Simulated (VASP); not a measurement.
# LaSi3Rh (I4mm) in VASP: further runs

The runs below take LaSi3Rh through single point, with PBEsol.

Program: VASP 6.6.1. These are calculated values, not measurements. Logs are shortened: lines on timing, memory, paths and dates and some standing lists are left out, and cuts for length are marked.

## 1. The cell of the first run

The structure is tetragonal, space group I4mm (No. 107). Conventional cell: a = 4.240 Å, b = 4.240 Å, c = 9.786 Å, α = 90.00°, β = 90.00°, γ = 90.00°. Within 4.3 Å of La (site symmetry 4mm) lie 13 Si at 3.12 to 4.03 Å and 5 Rh at 3.35 to 3.39 Å and 4 La at 4.24 Å. Rh (site symmetry 4mm) has 5 Si at 2.37 Å within 3.1 Å. Si (site symmetry 4mm) has 1 Rh at 2.37 Å and 4 Si at 2.58 Å and 4 La at 3.12 Å within 3.2 Å. Within 3.4 Å of Si (site symmetry 2mm) lie 2 Rh at 2.37 Å and 6 Si at 2.58 to 3.00 Å and 4 La at 3.15 to 3.33 Å.

## 2. Single point, PBEsol

INCAR

```
SYSTEM = LaSi3Rh
PREC = Accurate ; ENCUT = 520
EDIFF = 1E-6 ; ISMEAR = 0
SIGMA = 0.05 ; LREAL = .False.
LASPH = .True. ; NELM = 100
ALGO = Normal ; ISIF = 2
LWAVE = .False. ; LCHARG = .False.
GGA = PS ; NBANDS = 27
```

KPOINTS

```
Automatic mesh
0
Gamma
  10 10 10
  0 0 0
```

POSCAR

```
LaSi3Rh
1.0
   -2.1198250823      2.1198250823      4.8931473752
    2.1198250823     -2.1198250823      4.8931473752
    2.1198250823      2.1198250823     -4.8931473752
La Rh Si
1 1 3
Direct
    1.0001590829      1.0001590829      0.0000000000
    0.6538782931      0.6538782931      0.0000000000
    0.4117342932      0.4117342932      0.0000000000
    0.2621136604      0.7621136604      0.5000000000
    0.7621136604      0.2621136604      0.5000000000
```

Potentials or basis: VASP PAW PBE potentials, release 64 (La, Rh_pv, Si).

The run is started by

```bash
$ cat potpaw_PBE.64/La/POTCAR potpaw_PBE.64/Rh_pv/POTCAR potpaw_PBE.64/Si/POTCAR > POTCAR
$ mpirun -np 1 vasp_std > vasp.out
```

OUTCAR:

```text
SYSTEM = LaSi3Rh
   PREC = Accurate
   ENCUT = 520
   EDIFF = 1E-6
   ISMEAR = 0
   LREAL = .False.
   LASPH = .True.
   NELM = 100
   ISIF = 2
   GGA = PS

 ion  position               nearest neighbor table
   1  0.000  0.000  0.000-   3 3.12   3 3.12   3 3.12   3 3.12   5 3.15   5 3.15   4 3.15   4 3.15
                             5 3.33   4 3.33   5 3.33   4 3.33   2 3.35   2 3.35   2 3.35   2 3.35
   2  0.654  0.654  0.000-   3 2.37   5 2.37   4 2.37   4 2.37   5 2.37   1 3.35   1 3.35   1 3.35
                             1 3.35   1 3.39
   3  0.412  0.412  0.000-   2 2.37   4 2.58   5 2.58   4 2.58   5 2.58   1 3.12   1 3.12   1 3.12
                             1 3.12
   4  0.262  0.762  0.500-   2 2.37   2 2.37   3 2.58   3 2.58   5 3.00   5 3.00   5 3.00   5 3.00
                             1 3.15   1 3.15   1 3.33   1 3.33
   5  0.762  0.262  0.500-   2 2.37   2 2.37   3 2.58   3 2.58   4 3.00   4 3.00   4 3.00   4 3.00
                             1 3.15   1 3.15   1 3.33   1 3.33

  LATTYP: Found a body centered tetragonal cell.
 ALAT       =     4.2396501646
 C/A-ratio  =     2.3082788368

  Lattice vectors:

 A1 = (  -2.1198250823,   2.1198250823,   4.8931473752)
 A2 = (   2.1198250823,  -2.1198250823,   4.8931473752)
 A3 = (   2.1198250823,   2.1198250823,  -4.8931473752)

Analysis of symmetry for initial positions (statically):
=====================================================================
 Subroutine PRICEL returns:
 Original cell was already a primitive cell.

 Routine SETGRP: Setting up the symmetry group for a
 body centered tetragonal supercell.

 Subroutine GETGRP returns: Found  8 space group operations
 (whereof  8 operations were pure point group operations)
 out of a pool of 16 trial point group operations.

The static configuration has the point symmetry C_4v.

Analysis of symmetry for dynamics (positions and initial velocities):
=====================================================================
 Subroutine PRICEL returns:
 Original cell was already a primitive cell.

 Routine SETGRP: Setting up the symmetry group for a
 body centered tetragonal supercell.

 Subroutine GETGRP returns: Found  8 space group operations
 (whereof  8 operations were pure point group operations)
 out of a pool of 16 trial point group operations.

The dynamic configuration has the point symmetry C_4v.

 Subroutine INISYM returns: Found  8 space group operations
 (whereof  8 operations are pure point group operations),
 and found     1 'primitive' translations

----------------------------------------------------------------------------------------

                                     Primitive cell

[... 102 lines left out ...]
   ISIF   =      2    stress and relaxation
   ISYM   =      2    0-nonsym 1-usesym 2-fastsym
   POTIM  = 0.5000    time-step for ionic-motion
   TEBEG  =    0.0;   TEEND  =   0.0 temperature during run
   PSTRESS=    0.0 pullay stress
   NELECT =      38.0000    total number of electrons
   NUPDOWN=      -1.0000    fix difference up-down
   EMIN   =  10.00;   EMAX   =-10.00  energy-range for DOS
   EFERMI =   0.00;   METHOD = LEGACY
   ISMEAR =     0;   SIGMA  =   0.05  broadening in eV -4-tet -1-fermi 0-gaus
   EFERMI_NEDOS =   21; number of points for ismear=-14 and -15
   IALGO  =     38    algorithm
   IMIX   =      4    mixing-type and parameters
     AMIX     =   0.40;   BMIX     =  1.00
     AMIX_MAG =   1.60;   BMIX_MAG =  1.00
  volume/ion in A,a.u.               =      17.59       118.71
  Fermi-wavevector in a.u.,A,eV,Ry     =   1.237618  2.338759 20.840017  1.531698
  Thomas-Fermi vector in A             =   2.372178
   LORBIT       =      0    0 simple, 1 ext, 2 COOP (PROOUT), +10 PAW based schemes
   GGA     = PS    functional components
   LHFCALC =     F    Hartree Fock is set to
   AEXX    =    0.0000 exact exchange contribution
   IVDW    =     0    specifies the selected vdW correction
   LEPSILON=     F    determine dielectric tensor
   LRPA    =     F    only Hartree local field effects (RPA)
 non-spin polarized calculation
 Gauss-broadening in eV      SIGMA  =   0.05
  energy-cutoff  :      520.00
  volume of cell :       87.95
 maximum number of plane-waves:      2386
 NGX is ok and might be reduce to    48
   NGX = 21   NGY = 21   NGZ = 21

 number of electron      38.0000001 magnetization

 Free energy of the ion-electron system (eV)
  ---------------------------------------------------
  ext. energy  EPLUGINS =         0.00000000
  ---------------------------------------------------
  free energy    TOTEN  =       -35.29193019 eV

  energy without entropy =      -35.28963774  energy(sigma->0) =      -35.29078396

 E-fermi :   9.9739     XC(G=0): -11.3895

 val. band max:        9.9591498506   @ k =   0.1000   0.0000   0.0000
 cond. band min:       9.9867156769   @ k =   0.1000   0.1000   0.1000
 fundamental gap:      0.0275658263
 Fermi energy:         9.9738642778

 k-point     1 :       0.0000    0.0000    0.0000
  band No.  band energies     occupation
      1     -36.6867      2.00000
      2     -36.6867      2.00000
      3     -36.6666      2.00000
      4     -22.2495      2.00000
      5      -6.2719      2.00000
      6      -5.9868      2.00000
[... 709 lines left out ...]
     26      12.6724      0.00000
     27      12.9199      0.00000

 [... further k-points ...]

------------------------ aborting loop because EDIFF is reached ----------------------------------------

  FORCE on cell =-STRESS in cart. coord.  units (eV):
  Direction    XX          YY          ZZ          XY          YZ          ZX
  --------------------------------------------------------------------------------------
  -------------------------------------------------------------------------------------
  Total        0.0374138      0.0374138      0.0347155      0.0000000      0.0000000      0.0000000
  in kB        0.6815440      0.6815440      0.6323907      0.0000000      0.0000000      0.0000000
  external PRESSURE =       0.6651596 kB  Pullay stress =       0.0000000 kB

 VOLUME and BASIS-vectors are now :
 -----------------------------------------------------------------------------
  energy-cutoff  :      520.00
  volume of cell :       87.95
      direct lattice vectors                 reciprocal lattice vectors
    -2.119825082  2.119825082  4.893147375     0.000000000  0.235868518  0.102183720
     2.119825082 -2.119825082  4.893147375     0.235868518  0.000000000  0.102183720
     2.119825082  2.119825082 -4.893147375     0.235868518  0.235868518  0.000000000

 POSITION                                       TOTAL-FORCE (eV/Angst)
 -----------------------------------------------------------------------------------
      0.00000      0.00000      0.00156         0.000000      0.000000      0.002902
      0.00000      0.00000      6.39905        -0.000000     -0.000000     -0.013159
      0.00000      0.00000      4.02935        -0.000000     -0.000000     -0.003573
      2.11983      0.00000      2.56512        -0.000000      0.000000      0.006915
      0.00000      2.11983      2.56512         0.000000     -0.000000      0.006915
 -----------------------------------------------------------------------------------
    total drift:                                0.000000      0.000000     -0.000233

  FREE ENERGIE OF THE ION-ELECTRON SYSTEM (eV)
  ---------------------------------------------------
  free  energy   TOTEN  =       -35.2919301880 eV

  energy  without entropy=      -35.2896377418  energy(sigma->0) =      -35.29078396
```

stdout:

```text
POSCAR found type information on POSCAR LaRhSi
 POSCAR found :  3 types and       5 ions
 scaLAPACK will be used
 -----------------------------------------------------------------------------
|                                                                             |
|                                                                             |
|     You enforced a specific xc type in the INCAR file but a different       |
|     I HOPE YOU KNOW WHAT YOU ARE DOING!                                     |
|                                                                             |
 -----------------------------------------------------------------------------

 LDA part: xc-table for (Slater+PW92), standard interpolation
 POSCAR, INCAR and KPOINTS ok, starting setup
 FFT: planning ... GRIDC
 FFT: planning ... GRID_SOFT
 FFT: planning ... GRID
 WAVECAR not read
 entering main loop
```

Run time: 5.2 min. Hardware: 1 thread of Intel Xeon 6975P-C (Granite Rapids), shared host; peak memory 0.52 GiB.

Results:

```yaml
Free_energy: -35.2919 eV
Pressure: 0.1 GPa
Largest_force: 0.013 eV/Å
Band_gap_on_the_k_mesh: zero (bands 19 and 20 overlap by 1.72 eV)
```

Forces on the atoms (eV/Å):
```
La   0.000  0.000  0.003
Rh   0.000  0.000 -0.013
Si   0.000  0.000 -0.004
Si   0.000  0.000  0.007
Si   0.000  0.000  0.007
```

Caveat: the PAW data sets were made with another functional, which shifts forces and pressure a little; spin-orbit coupling is left out, which moves the levels of the heavy elements.

## 3. Single point, PBEsol

INCAR

```
SYSTEM = LaSi3Rh
ALGO = Normal
EDIFF = 1E-7
ENCUT = 520
GGA = PS
ISIF = 2
ISMEAR = 0
LASPH = .True.
LCHARG = .True.
LELF = .True.
LREAL = Auto
LVHAR = .True.
LWAVE = .False.
NBANDS = 113
NELM = 80
PREC = Accurate
SIGMA = 0.05
```

KPOINTS

```
k-points
0
Gamma
  3 3 3
  0 0 0
```

POSCAR

```
LaSi3Rh
1.0
   -2.1198250823      6.3594752469      4.8931473752
    6.3594752469      2.1198250823     -4.8931473752
   -6.3594752469     -2.1198250823     -4.8931473752
La Rh Si
5 5 15
Direct
    0.6000000000      0.3998409171      0.1998409171
    0.2000000000      0.7998409171      0.3998409171
    0.4000000000      0.5998409171      0.7998409171
    0.0000000000      0.9998409171      0.9998409171
    0.8000000000      0.1998409171      0.5998409171
    0.6000000000      0.7461217069      0.5461217069
    0.2000000000      0.1461217069      0.7461217069
    0.4000000000      0.9461217069      0.1461217069
    0.0000000000      0.3461217069      0.3461217069
    0.8000000000      0.5461217069      0.9461217069
    0.6000000000      0.9882657068      0.7882657068
    0.2000000000      0.3882657068      0.9882657068
    0.4000000000      0.1882657068      0.3882657068
    0.0000000000      0.5882657068      0.5882657068
    0.8000000000      0.7882657068      0.1882657068
    0.3000000000      0.4378863396      0.3378863396
    0.9000000000      0.8378863396      0.5378863396
    0.1000000000      0.6378863396      0.9378863396
    0.7000000000      0.0378863396      0.1378863396
    0.5000000000      0.2378863396      0.7378863396
    0.7000000000      0.5378863396      0.6378863396
    0.3000000000      0.9378863396      0.8378863396
    0.5000000000      0.7378863396      0.2378863396
    0.1000000000      0.1378863396      0.4378863396
    0.9000000000      0.3378863396      0.0378863396
```

Potentials or basis: VASP PAW PBE potentials, release 64 (La, Rh_pv, Si).

The run is started by

```bash
$ cat potpaw_PBE.64/La/POTCAR potpaw_PBE.64/Rh_pv/POTCAR potpaw_PBE.64/Si/POTCAR > POTCAR
$ mpirun -np 1 vasp_std > vasp.out
```

OUTCAR:

```text
SYSTEM = LaSi3Rh
   EDIFF = 1E-7
   ENCUT = 520
   GGA = PS
   ISIF = 2
   ISMEAR = 0
   LASPH = .True.
   LREAL = Auto
   NELM = 80
   PREC = Accurate

 ion  position               nearest neighbor table
   1  0.600  0.400  0.200-  15 3.12  12 3.12  14 3.12  13 3.12  17 3.15  23 3.15  21 3.15  16 3.15
                            20 3.33  25 3.33  19 3.33  22 3.33  10 3.35   7 3.35   9 3.35   8 3.35
   2  0.200  0.800  0.400-  11 3.12  14 3.12  13 3.12  15 3.12  22 3.15  20 3.15  24 3.15  17 3.15
                            23 3.33  16 3.33  18 3.33  25 3.33   6 3.35   9 3.35   8 3.35  10 3.35
   3  0.400  0.600  0.800-  14 3.12  11 3.12  12 3.12  15 3.12  18 3.15  22 3.15  19 3.15  23 3.15
                            16 3.33  24 3.33  20 3.33  21 3.33   6 3.35   9 3.35  10 3.35   7 3.35
   4  0.000  1.000  1.000-  13 3.12  12 3.12  11 3.12  15 3.12  19 3.15  24 3.15  25 3.15  16 3.15
                            18 3.33  22 3.33  17 3.33  21 3.33   6 3.35   8 3.35  10 3.35   7 3.35
   5  0.800  0.200  0.600-  11 3.12  12 3.12  13 3.12  14 3.12  25 3.15  20 3.15  21 3.15  18 3.15
                            23 3.33  17 3.33  19 3.33  24 3.33   6 3.35   8 3.35   7 3.35   9 3.35
   6  0.600  0.746  0.546-  11 2.37  17 2.37  21 2.37  23 2.37  16 2.37   3 3.35   5 3.35   4 3.35
                             2 3.35   1 3.39
   7  0.200  0.146  0.746-  12 2.37  20 2.37  22 2.37  24 2.37  17 2.37   1 3.35   4 3.35   3 3.35
                             5 3.35   2 3.39
[... 900 lines left out ...]

  FORCE on cell =-STRESS in cart. coord.  units (eV):
  Direction    XX          YY          ZZ          XY          YZ          ZX
  --------------------------------------------------------------------------------------
  -------------------------------------------------------------------------------------
  Total        0.3223330      0.3223330     -0.2300549      0.0000001      0.0000000     -0.0000000
  in kB        1.1743484      1.1743484     -0.8381539      0.0000003      0.0000000     -0.0000000
  external PRESSURE =       0.5035143 kB  Pullay stress =       0.0000000 kB

 VOLUME and BASIS-vectors are now :
 -----------------------------------------------------------------------------
  energy-cutoff  :      520.00
  volume of cell :      439.76
      direct lattice vectors                 reciprocal lattice vectors
    -2.119825082  6.359475247  4.893147375    -0.047173704  0.141521111  0.000000000
     6.359475247  2.119825082 -4.893147375     0.047173704  0.094347407 -0.102183720
    -6.359475247 -2.119825082 -4.893147375    -0.094347407  0.047173704 -0.102183720

 POSITION                                       TOTAL-FORCE (eV/Angst)
 -----------------------------------------------------------------------------------
      0.00000      4.23965      0.00156         0.000000      0.000000      0.033113
      2.11983      2.11983     -4.89159         0.000000      0.000000      0.033113
     -2.11983      2.11983     -4.89159         0.000000      0.000000      0.033113
      0.00000      0.00000     -9.78474         0.000000      0.000000      0.033113
     -4.23965      4.23965      0.00156         0.000000      0.000000      0.033113
     -0.00000      4.23965     -3.38725         0.000000      0.000000     -0.003657
[... 17 lines left out ...]
     -2.11983      0.00000     -2.32803        -0.000000      0.000000     -0.018647
     -0.00000      6.35948      2.56512        -0.000000      0.000000     -0.018647
 -----------------------------------------------------------------------------------
    total drift:                               -0.000001      0.000001     -0.019622

  FREE ENERGIE OF THE ION-ELECTRON SYSTEM (eV)
  ---------------------------------------------------
  free  energy   TOTEN  =      -176.4662291247 eV

  energy  without entropy=     -176.4605362932  energy(sigma->0) =     -176.46338271
```

OSZICAR:

```text
N       E                     dE             d eps       ncg     rms          rms(c)
DAV:   1     0.255860837809E+04    0.25586E+04   -0.74708E+04  1492   0.224E+03
DAV:   2     0.506717036840E+03   -0.20519E+04   -0.19512E+04  1508   0.587E+02
DAV:   3    -0.113653780695E+01   -0.50785E+03   -0.47929E+03  1724   0.264E+02
[... 13 lines left out ...]
DAV:  17    -0.176466222973E+03    0.80434E-05   -0.11382E-04  2416   0.562E-02    0.759E-03
DAV:  18    -0.176466228091E+03   -0.51180E-05   -0.35531E-05  2632   0.211E-02    0.382E-03
DAV:  19    -0.176466228627E+03   -0.53626E-06   -0.54561E-06  2280   0.113E-02    0.300E-03
DAV:  20    -0.176466228978E+03   -0.35137E-06   -0.20528E-06  1816   0.526E-03    0.186E-03
DAV:  21    -0.176466229177E+03   -0.19838E-06   -0.79493E-07  1480   0.482E-03    0.744E-04
DAV:  22    -0.176466229125E+03    0.52121E-07   -0.17473E-07  1120   0.300E-03
   1 F= -.17646623E+03 E0= -.17646338E+03  d E =-.569283E-02
```

stdout:

```text
POSCAR found type information on POSCAR LaRhSi
 POSCAR found :  3 types and      25 ions
 scaLAPACK will be used
 -----------------------------------------------------------------------------
|                                                                             |
|                                                                             |
|     You enforced a specific xc type in the INCAR file but a different       |
|     I HOPE YOU KNOW WHAT YOU ARE DOING!                                     |
|                                                                             |
 -----------------------------------------------------------------------------

 LDA part: xc-table for (Slater+PW92), standard interpolation
 POSCAR, INCAR and KPOINTS ok, starting setup
 FFT: planning ... GRIDC
 FFT: planning ... GRID_SOFT
 FFT: planning ... GRID
 WAVECAR not read
 entering main loop
```

Wall time 14 min (1 thread of Intel Xeon 6975P-C (Granite Rapids), shared host); peak memory 0.68 GiB.

What came out:

| Item | Value |
| --- | --- |
| Free energy | -176.4662 eV |
| Pressure | 0.1 GPa |
| Largest force | 0.033 eV/Å |
| Band gap on the k mesh | zero (bands 95 and 96 overlap by 0.73 eV) |

Forces in eV/Å, atoms in the order of the input:
```
La   0.000  0.000  0.033
La   0.000  0.000  0.033
La   0.000  0.000  0.033
La   0.000  0.000  0.033
La   0.000  0.000  0.033
Rh   0.000  0.000 -0.004
Rh   0.000  0.000 -0.004
Rh   0.000  0.000 -0.004
Rh   0.000  0.000 -0.004
Rh   0.000  0.000 -0.004
Si   0.000  0.000  0.008
Si   0.000  0.000  0.008
Si   0.000  0.000  0.008
Si   0.000  0.000  0.008
Si   0.000  0.000  0.008
Si   0.000  0.000 -0.019
Si   0.000  0.000 -0.019
Si   0.000  0.000 -0.019
Si   0.000  0.000 -0.019
Si   0.000  0.000 -0.019
Si   0.000  0.000 -0.019
Si   0.000  0.000 -0.019
Si   0.000  0.000 -0.019
Si   0.000  0.000 -0.019
Si   0.000  0.000 -0.019
```

Caveat: the PAW data sets were made with another functional, which shifts forces and pressure a little; spin-orbit coupling is left out, which moves the levels of the heavy elements.

The gap in the log of VASP goes by the Fermi energy; the results here count the filled bands.